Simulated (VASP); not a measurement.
# GdN (Fm-3m) in VASP: single point with PBEsol+U

Aim: the single point of GdN with PBEsol+U.

All numbers are computed with VASP 6.6.1; they aren't measurements. Logs are shortened: lines on timing, memory, paths and dates and some standing lists are left out, and cuts for length are marked.

## 1. The crystal as given

Symmetry: Fm-3m, No. 225, cubic system. Conventional cell: a = 4.977 Å, b = 4.977 Å, c = 4.977 Å, α = 90.00°, β = 90.00°, γ = 90.00°. Gd (site symmetry m-3m) has 6 N at 2.49 Å as nearest neighbours. N (site symmetry m-3m) has 6 Gd at 2.49 Å as nearest neighbours.

The cell comes from a database or a generator and needn't be the stable form of this composition.

## 2. Single point, PBEsol+U, collinear spin, typed start

Contents of INCAR:

```
SYSTEM = GdN
PREC = Accurate
ENCUT = 520
EDIFF = 1E-6
ISMEAR = -1
SIGMA = 0.1
LREAL = .FALSE.
LASPH = .TRUE.
NELM = 150
ALGO = Normal
ISIF = 2
LWAVE = .FALSE.
LCHARG = .FALSE.
ISPIN = 2
MAGMOM = 7 0
LORBIT = 11
LMAXMIX = 6
LDAU = .TRUE.
LDAUTYPE = 2
LDAUL = 3 -1
LDAUU = 6 0
LDAUJ = 0 0
LDAUPRINT = 1
GGA = PS
NBANDS = 22
```

Contents of KPOINTS:

```
Automatic mesh
0
G
  10 10 10
  0 0 0
```

Contents of POSCAR:

```
GdN
1.0
    0.0000000000      2.4884534714      2.4884534714
    2.4884534714      0.0000000000      2.4884534714
    2.4884534714      2.4884534714      0.0000000000
Gd N
1 1
Direct
    0.0000000000      0.0000000000      0.0000000000
    0.5000000000      0.5000000000      0.5000000000
```

Potentials or basis: VASP PAW PBE potentials, release 64 (Gd, N).

Run with:

```console
cat potpaw_PBE.64/Gd/POTCAR potpaw_PBE.64/N/POTCAR > POTCAR
mpirun -np 1 vasp_std > vasp.out
```

OUTCAR:

```text
SYSTEM = GdN
   PREC = Accurate
   ENCUT = 520
   EDIFF = 1E-6
   ISMEAR = -1
   LREAL = .FALSE.
   LASPH = .TRUE.
   NELM = 150
   ISIF = 2
   ISPIN = 2
   LORBIT = 11
   GGA = PS

 ion  position               nearest neighbor table
   1  0.000  0.000  0.000-   2 2.49   2 2.49   2 2.49   2 2.49   2 2.49   2 2.49
   2  0.500  0.500  0.500-   1 2.49   1 2.49   1 2.49   1 2.49   1 2.49   1 2.49

  LATTYP: Found a face centered cubic cell.
 ALAT       =     4.9769069428

  Lattice vectors:

 A1 = (   0.0000000000,   2.4884534714,   2.4884534714)
 A2 = (   2.4884534714,   0.0000000000,   2.4884534714)
 A3 = (   2.4884534714,   2.4884534714,   0.0000000000)

Analysis of symmetry for initial positions (statically):
=====================================================================
 Subroutine PRICEL returns:
 Original cell was already a primitive cell.

 Routine SETGRP: Setting up the symmetry group for a
 face centered cubic supercell.

 Subroutine GETGRP returns: Found 48 space group operations
 (whereof 48 operations were pure point group operations)
 out of a pool of 48 trial point group operations.

The static configuration has the point symmetry O_h .

Analysis of symmetry for dynamics (positions and initial velocities):
=====================================================================
 Subroutine PRICEL returns:
 Original cell was already a primitive cell.

 Routine SETGRP: Setting up the symmetry group for a
 face centered cubic supercell.

 Subroutine GETGRP returns: Found 48 space group operations
 (whereof 48 operations were pure point group operations)
 out of a pool of 48 trial point group operations.

The dynamic configuration has the point symmetry O_h .

Analysis of structural, dynamic, and magnetic symmetry:
=====================================================================
 Subroutine PRICEL returns:
 Original cell was already a primitive cell.

 Routine SETGRP: Setting up the symmetry group for a
 face centered cubic supercell.

 Subroutine GETGRP returns: Found 48 space group operations
 (whereof 48 operations were pure point group operations)
 out of a pool of 48 trial point group operations.

The overall configuration has the point symmetry O_h .

 Subroutine INISYM returns: Found 48 space group operations
 (whereof 48 operations are pure point group operations),
 and found     1 'primitive' translations

----------------------------------------------------------------------------------------

                                     Primitive cell

  volume of cell :      30.8190

  direct lattice vectors                    reciprocal lattice vectors
     0.000000000  2.488453471  2.488453471    -0.200928008  0.200928008  0.200928008
     2.488453471  0.000000000  2.488453471     0.200928008 -0.200928008  0.200928008
     2.488453471  2.488453471  0.000000000     0.200928008  0.200928008 -0.200928008

  length of vectors
     3.519204649  3.519204649  3.519204649     0.348017519  0.348017519  0.348017519

  position of ions in fractional coordinates (direct lattice)
     0.000000000  0.000000000  0.000000000
     0.500000000  0.500000000  0.500000000

  ion indices of the primitive-cell ions
   primitive index   ion index
                 1           1
                 2           2

----------------------------------------------------------------------------------------

 KPOINTS: Automatic mesh

Automatic generation of k-mesh.
 Grid dimensions read from file:
 generate k-points for:   10   10   10

[... 63 lines left out ...]
   EDIFF  = 0.1E-05   stopping-criterion for ELM
   LREAL  =      F    real-space projection
   EDIFFG = 0.1E-04   stopping-criterion for IOM
   NSW    =      0    number of steps for IOM
   IBRION =     -1    ionic relax: 0-MD 1-quasi-New 2-CG
   NFREE  =      0    steps in history (QN), initial steepest desc. (CG)
   ISIF   =      2    stress and relaxation
   ISYM   =      2    0-nonsym 1-usesym 2-fastsym
   POTIM  = 0.5000    time-step for ionic-motion
   TEBEG  =    0.0;   TEEND  =   0.0 temperature during run
   PSTRESS=    0.0 pullay stress
   NELECT =      23.0000    total number of electrons
   NUPDOWN=      -1.0000    fix difference up-down
   EMIN   =  10.00;   EMAX   =-10.00  energy-range for DOS
   EFERMI =   0.00;   METHOD = LEGACY
   ISMEAR =    -1;   SIGMA  =   0.10  broadening in eV -4-tet -1-fermi 0-gaus
   EFERMI_NEDOS =   21; number of points for ismear=-14 and -15
   IALGO  =     38    algorithm
   IMIX   =      4    mixing-type and parameters
     AMIX     =   0.40;   BMIX     =  1.00
     AMIX_MAG =   1.60;   BMIX_MAG =  1.00
  volume/ion in A,a.u.               =      15.41       103.99
  Fermi-wavevector in a.u.,A,eV,Ry     =   1.484948  2.806145 30.001807  2.205071
  Thomas-Fermi vector in A             =   2.598421
   LORBIT       =     11    0 simple, 1 ext, 2 COOP (PROOUT), +10 PAW based schemes
 LDA+U is selected, type is set to LDAUTYPE =  2
   angular momentum for each species LDAUL =     3   -1
   U (eV)           for each species LDAUU =   6.0  0.0
   J (eV)           for each species LDAUJ =   0.0  0.0
   GGA     = PS    functional components
   LHFCALC =     F    Hartree Fock is set to
   AEXX    =    0.0000 exact exchange contribution
   IVDW    =     0    specifies the selected vdW correction
   LEPSILON=     F    determine dielectric tensor
   LRPA    =     F    only Hartree local field effects (RPA)
 spin polarized calculation
  energy-cutoff  :      520.00
  volume of cell :       30.82
 maximum number of plane-waves:       869
 NGX is ok and might be reduce to    28
   NGX = 13   NGY = 13   NGZ = 13

atom =   1  type =  1  l = 3

 onsite density matrix

spin component  1

  0.9916 -0.0000  0.0011  0.0000 -0.0000 -0.0000  0.0000
 -0.0000  0.9888  0.0000 -0.0000 -0.0000  0.0000 -0.0000
  0.0011  0.0000  0.9910  0.0000  0.0000 -0.0000  0.0000
  0.0000 -0.0000  0.0000  0.9924 -0.0000  0.0000  0.0000
 -0.0000 -0.0000  0.0000 -0.0000  0.9910  0.0000 -0.0011
 -0.0000  0.0000 -0.0000  0.0000  0.0000  0.9901 -0.0000
  0.0000 -0.0000  0.0000  0.0000 -0.0011 -0.0000  0.9916

spin component  2

  0.0077  0.0000  0.0033  0.0000 -0.0000  0.0000  0.0000
  0.0000  0.0004 -0.0000  0.0000  0.0000 -0.0000  0.0000
  0.0033 -0.0000  0.0060  0.0000  0.0000  0.0000  0.0000
  0.0000  0.0000  0.0000  0.0103 -0.0000 -0.0000  0.0000
 -0.0000  0.0000  0.0000 -0.0000  0.0060 -0.0000 -0.0033
  0.0000 -0.0000  0.0000 -0.0000 -0.0000  0.0034  0.0000
  0.0000  0.0000  0.0000  0.0000 -0.0033  0.0000  0.0077

 occupancies and eigenvectors

  o =  0.0004  v =  0.0000  0.0000  0.0000  0.0000  0.0000  0.0000  0.0000 -0.0000  1.0000  0.0000 -0.0000 -0.0000  0.0000 -0.0000      0.0000  0.0000  0.0000  0.0000  0.0000  0.0000  0.0000  0.0000  0.0000  0.0000  0.0000  0.0000  0.0000  0.0000
  o =  0.0034  v =  0.0000  0.0000  0.0000  0.0000  0.0000  0.0000  0.0000 -0.0001 -0.0000  0.0001  0.0000 -0.0001  1.0000 -0.0001      0.0000  0.0000  0.0000  0.0000  0.0000  0.0000  0.0000  0.0000  0.0000  0.0000  0.0000  0.0000  0.0000  0.0000
  o =  0.0034  v =  0.0000  0.0000  0.0000  0.0000  0.0000  0.0000  0.0000 -0.0001 -0.0000  0.0001  0.0000 -0.7906 -0.0001 -0.6124      0.0000  0.0000  0.0000  0.0000  0.0000  0.0000  0.0000  0.0000  0.0000  0.0000  0.0000  0.0000  0.0000  0.0000
  o =  0.0034  v =  0.0000  0.0000  0.0000  0.0000  0.0000  0.0000  0.0000 -0.6124 -0.0000  0.7906 -0.0000  0.0001 -0.0002  0.0001      0.0000  0.0000  0.0000  0.0000  0.0000  0.0000  0.0000  0.0000  0.0000  0.0000  0.0000  0.0000  0.0000  0.0000
  o =  0.0103  v =  0.0000  0.0000  0.0000  0.0000  0.0000  0.0000  0.0000 -0.0008 -0.0000 -0.0006  1.0000  0.0012 -0.0000 -0.0015      0.0000  0.0000  0.0000  0.0000  0.0000  0.0000  0.0000  0.0000  0.0000  0.0000  0.0000  0.0000  0.0000  0.0000
  o =  0.0103  v =  0.0000  0.0000  0.0000  0.0000  0.0000  0.0000  0.0000  0.0017  0.0000  0.0013 -0.0019  0.6124 -0.0000 -0.7906      0.0000  0.0000  0.0000  0.0000  0.0000  0.0000  0.0000  0.0000  0.0000  0.0000  0.0000  0.0000  0.0000  0.0000
  o =  0.0103  v =  0.0000  0.0000  0.0000  0.0000  0.0000  0.0000  0.0000 -0.7906 -0.0000 -0.6124 -0.0010  0.0013 -0.0000 -0.0017      0.0000  0.0000  0.0000  0.0000  0.0000  0.0000  0.0000  0.0000  0.0000  0.0000  0.0000  0.0000  0.0000  0.0000
  o =  0.9888  v =  0.0000  1.0000  0.0000 -0.0000 -0.0000 -0.0000 -0.0000  0.0000  0.0000  0.0000  0.0000  0.0000  0.0000  0.0000      0.0000  0.0000  0.0000  0.0000  0.0000  0.0000  0.0000  0.0000  0.0000  0.0000  0.0000  0.0000  0.0000  0.0000
  o =  0.9901  v =  0.0000  0.0000 -0.0000 -0.0000  0.7840  0.1289  0.6073  0.0000  0.0000  0.0000  0.0000  0.0000  0.0000  0.0000      0.0000  0.0000  0.0000  0.0000  0.0000  0.0000  0.0000  0.0000  0.0000  0.0000  0.0000  0.0000  0.0000  0.0000
  o =  0.9901  v =  0.0000  0.0000  0.0000 -0.0000 -0.1019  0.9917 -0.0789  0.0000  0.0000  0.0000  0.0000  0.0000  0.0000  0.0000      0.0000  0.0000  0.0000  0.0000  0.0000  0.0000  0.0000  0.0000  0.0000  0.0000  0.0000  0.0000  0.0000  0.0000
  o =  0.9901  v =  0.6124  0.0000 -0.7906 -0.0000  0.0000  0.0000 -0.0000  0.0000  0.0000  0.0000  0.0000  0.0000  0.0000  0.0000      0.0000  0.0000  0.0000  0.0000  0.0000  0.0000  0.0000  0.0000  0.0000  0.0000  0.0000  0.0000  0.0000  0.0000
  o =  0.9924  v =  0.0000  0.0000  0.0000  0.0325  0.6120 -0.0000 -0.7902  0.0000  0.0000  0.0000  0.0000  0.0000  0.0000  0.0000      0.0000  0.0000  0.0000  0.0000  0.0000  0.0000  0.0000  0.0000  0.0000  0.0000  0.0000  0.0000  0.0000  0.0000
  o =  0.9924  v =  0.0000 -0.0000  0.0000 -0.9995  0.0199 -0.0000 -0.0257  0.0000  0.0000  0.0000  0.0000  0.0000  0.0000  0.0000      0.0000  0.0000  0.0000  0.0000  0.0000  0.0000  0.0000  0.0000  0.0000  0.0000  0.0000  0.0000  0.0000  0.0000
  o =  0.9924  v = -0.7906  0.0000 -0.6124 -0.0000  0.0000  0.0000 -0.0000  0.0000  0.0000  0.0000  0.0000  0.0000  0.0000  0.0000      0.0000  0.0000  0.0000  0.0000  0.0000  0.0000  0.0000  0.0000  0.0000  0.0000  0.0000  0.0000  0.0000  0.0000

 number of electron      23.0000006 magnetization       6.9991973

 Free energy of the ion-electron system (eV)
  ---------------------------------------------------
  ext. energy  EPLUGINS =         0.00000000
  ---------------------------------------------------
  free energy    TOTEN  =       -23.64522950 eV

  energy without entropy =      -23.64202077  energy(sigma->0) =      -23.64362513

 E-fermi :   3.7118     XC(G=0): -11.8259

 val. band max:        3.6247436726   @ k =   0.1000   0.1000   0.0000
 cond. band min:       3.8732420785   @ k =   0.0000   0.0000   0.0000
 fundamental gap:      0.2484984059
 Fermi energy:         3.7118075122

 spin component 1

 k-point     1 :       0.0000    0.0000    0.0000
  band No.  band energies     occupation
      1     -39.9366      1.00000
      2     -16.9299      1.00000
      3     -16.9299      1.00000
      4     -16.9299      1.00000
      5      -9.1582      1.00000
      6      -2.5020      1.00000
[... 1193 lines left out ...]
     21      14.5374      0.00000
     22      18.0449      0.00000

 [... further k-points ...]

------------------------ aborting loop because EDIFF is reached ----------------------------------------

  FORCE on cell =-STRESS in cart. coord.  units (eV):
  Direction    XX          YY          ZZ          XY          YZ          ZX
  --------------------------------------------------------------------------------------
  -------------------------------------------------------------------------------------
  Total       -0.5181749     -0.5181749     -0.5181749      0.0000000     -0.0000000      0.0000000
  in kB      -26.9381862    -26.9381862    -26.9381862      0.0000000     -0.0000000      0.0000000
  external PRESSURE =     -26.9381862 kB  Pullay stress =       0.0000000 kB

 VOLUME and BASIS-vectors are now :
 -----------------------------------------------------------------------------
  energy-cutoff  :      520.00
  volume of cell :       30.82
      direct lattice vectors                 reciprocal lattice vectors
     0.000000000  2.488453471  2.488453471    -0.200928008  0.200928008  0.200928008
     2.488453471  0.000000000  2.488453471     0.200928008 -0.200928008  0.200928008
     2.488453471  2.488453471  0.000000000     0.200928008  0.200928008 -0.200928008

 POSITION                                       TOTAL-FORCE (eV/Angst)
 -----------------------------------------------------------------------------------
      0.00000      0.00000      0.00000        -0.000000     -0.000000     -0.000000
      2.48845      2.48845      2.48845         0.000000      0.000000      0.000000
 -----------------------------------------------------------------------------------
    total drift:                                0.000000      0.000000      0.000000

  FREE ENERGIE OF THE ION-ELECTRON SYSTEM (eV)
  ---------------------------------------------------
  free  energy   TOTEN  =       -23.6452294951 eV

  energy  without entropy=      -23.6420207662  energy(sigma->0) =      -23.64362513

 total charge

# of ion       s       p       d       f       tot
--------------------------------------------------
    1        2.033   5.650   0.551   6.971  15.205
    2        1.243   2.374   0.000   0.000   3.617
--------------------------------------------------
tot          3.276   8.023   0.551   6.971  18.821

 magnetization (x)

# of ion       s       p       d       f       tot
--------------------------------------------------
    1       -0.004  -0.075   0.071   6.890   6.881
    2       -0.009  -0.107   0.000   0.000  -0.116
--------------------------------------------------
tot         -0.014  -0.182   0.071   6.890   6.765
```

It took 74 s on 1 thread of AMD EPYC 9R14 (Zen 4), shared host; peak memory 0.19 GiB.

Results:

```yaml
Free_energy: -23.6452 eV
Pressure: -2.7 GPa
Band_gap_on_the_k_mesh: none (metal or under the smearing width)
Net_moment: 7.00 μB per cell
Site_moments: Gd +6.88; N -0.12 μB
Valence_electrons_inside_the_program's_atomic_spheres: Gd 15.21; N 3.62
```

Eigenvalues of the final occupation matrices:
```csv
site,spin,trace,eigenvalues
site 1 f,1,6.94,0.99 0.99 0.99 0.99 0.99 0.99 0.99
site 1 f,2,0.04,0.00 0.00 0.00 0.00 0.01 0.01 0.01
```

Caveat: the PAW data sets were made with another functional, which shifts forces and pressure a little; spin-orbit coupling is left out, which moves the levels of the heavy elements; a cell with one magnetic atom can't hold antiferromagnetic order, which such compounds often take. The state reached can hang on the start; a lower one may exist.
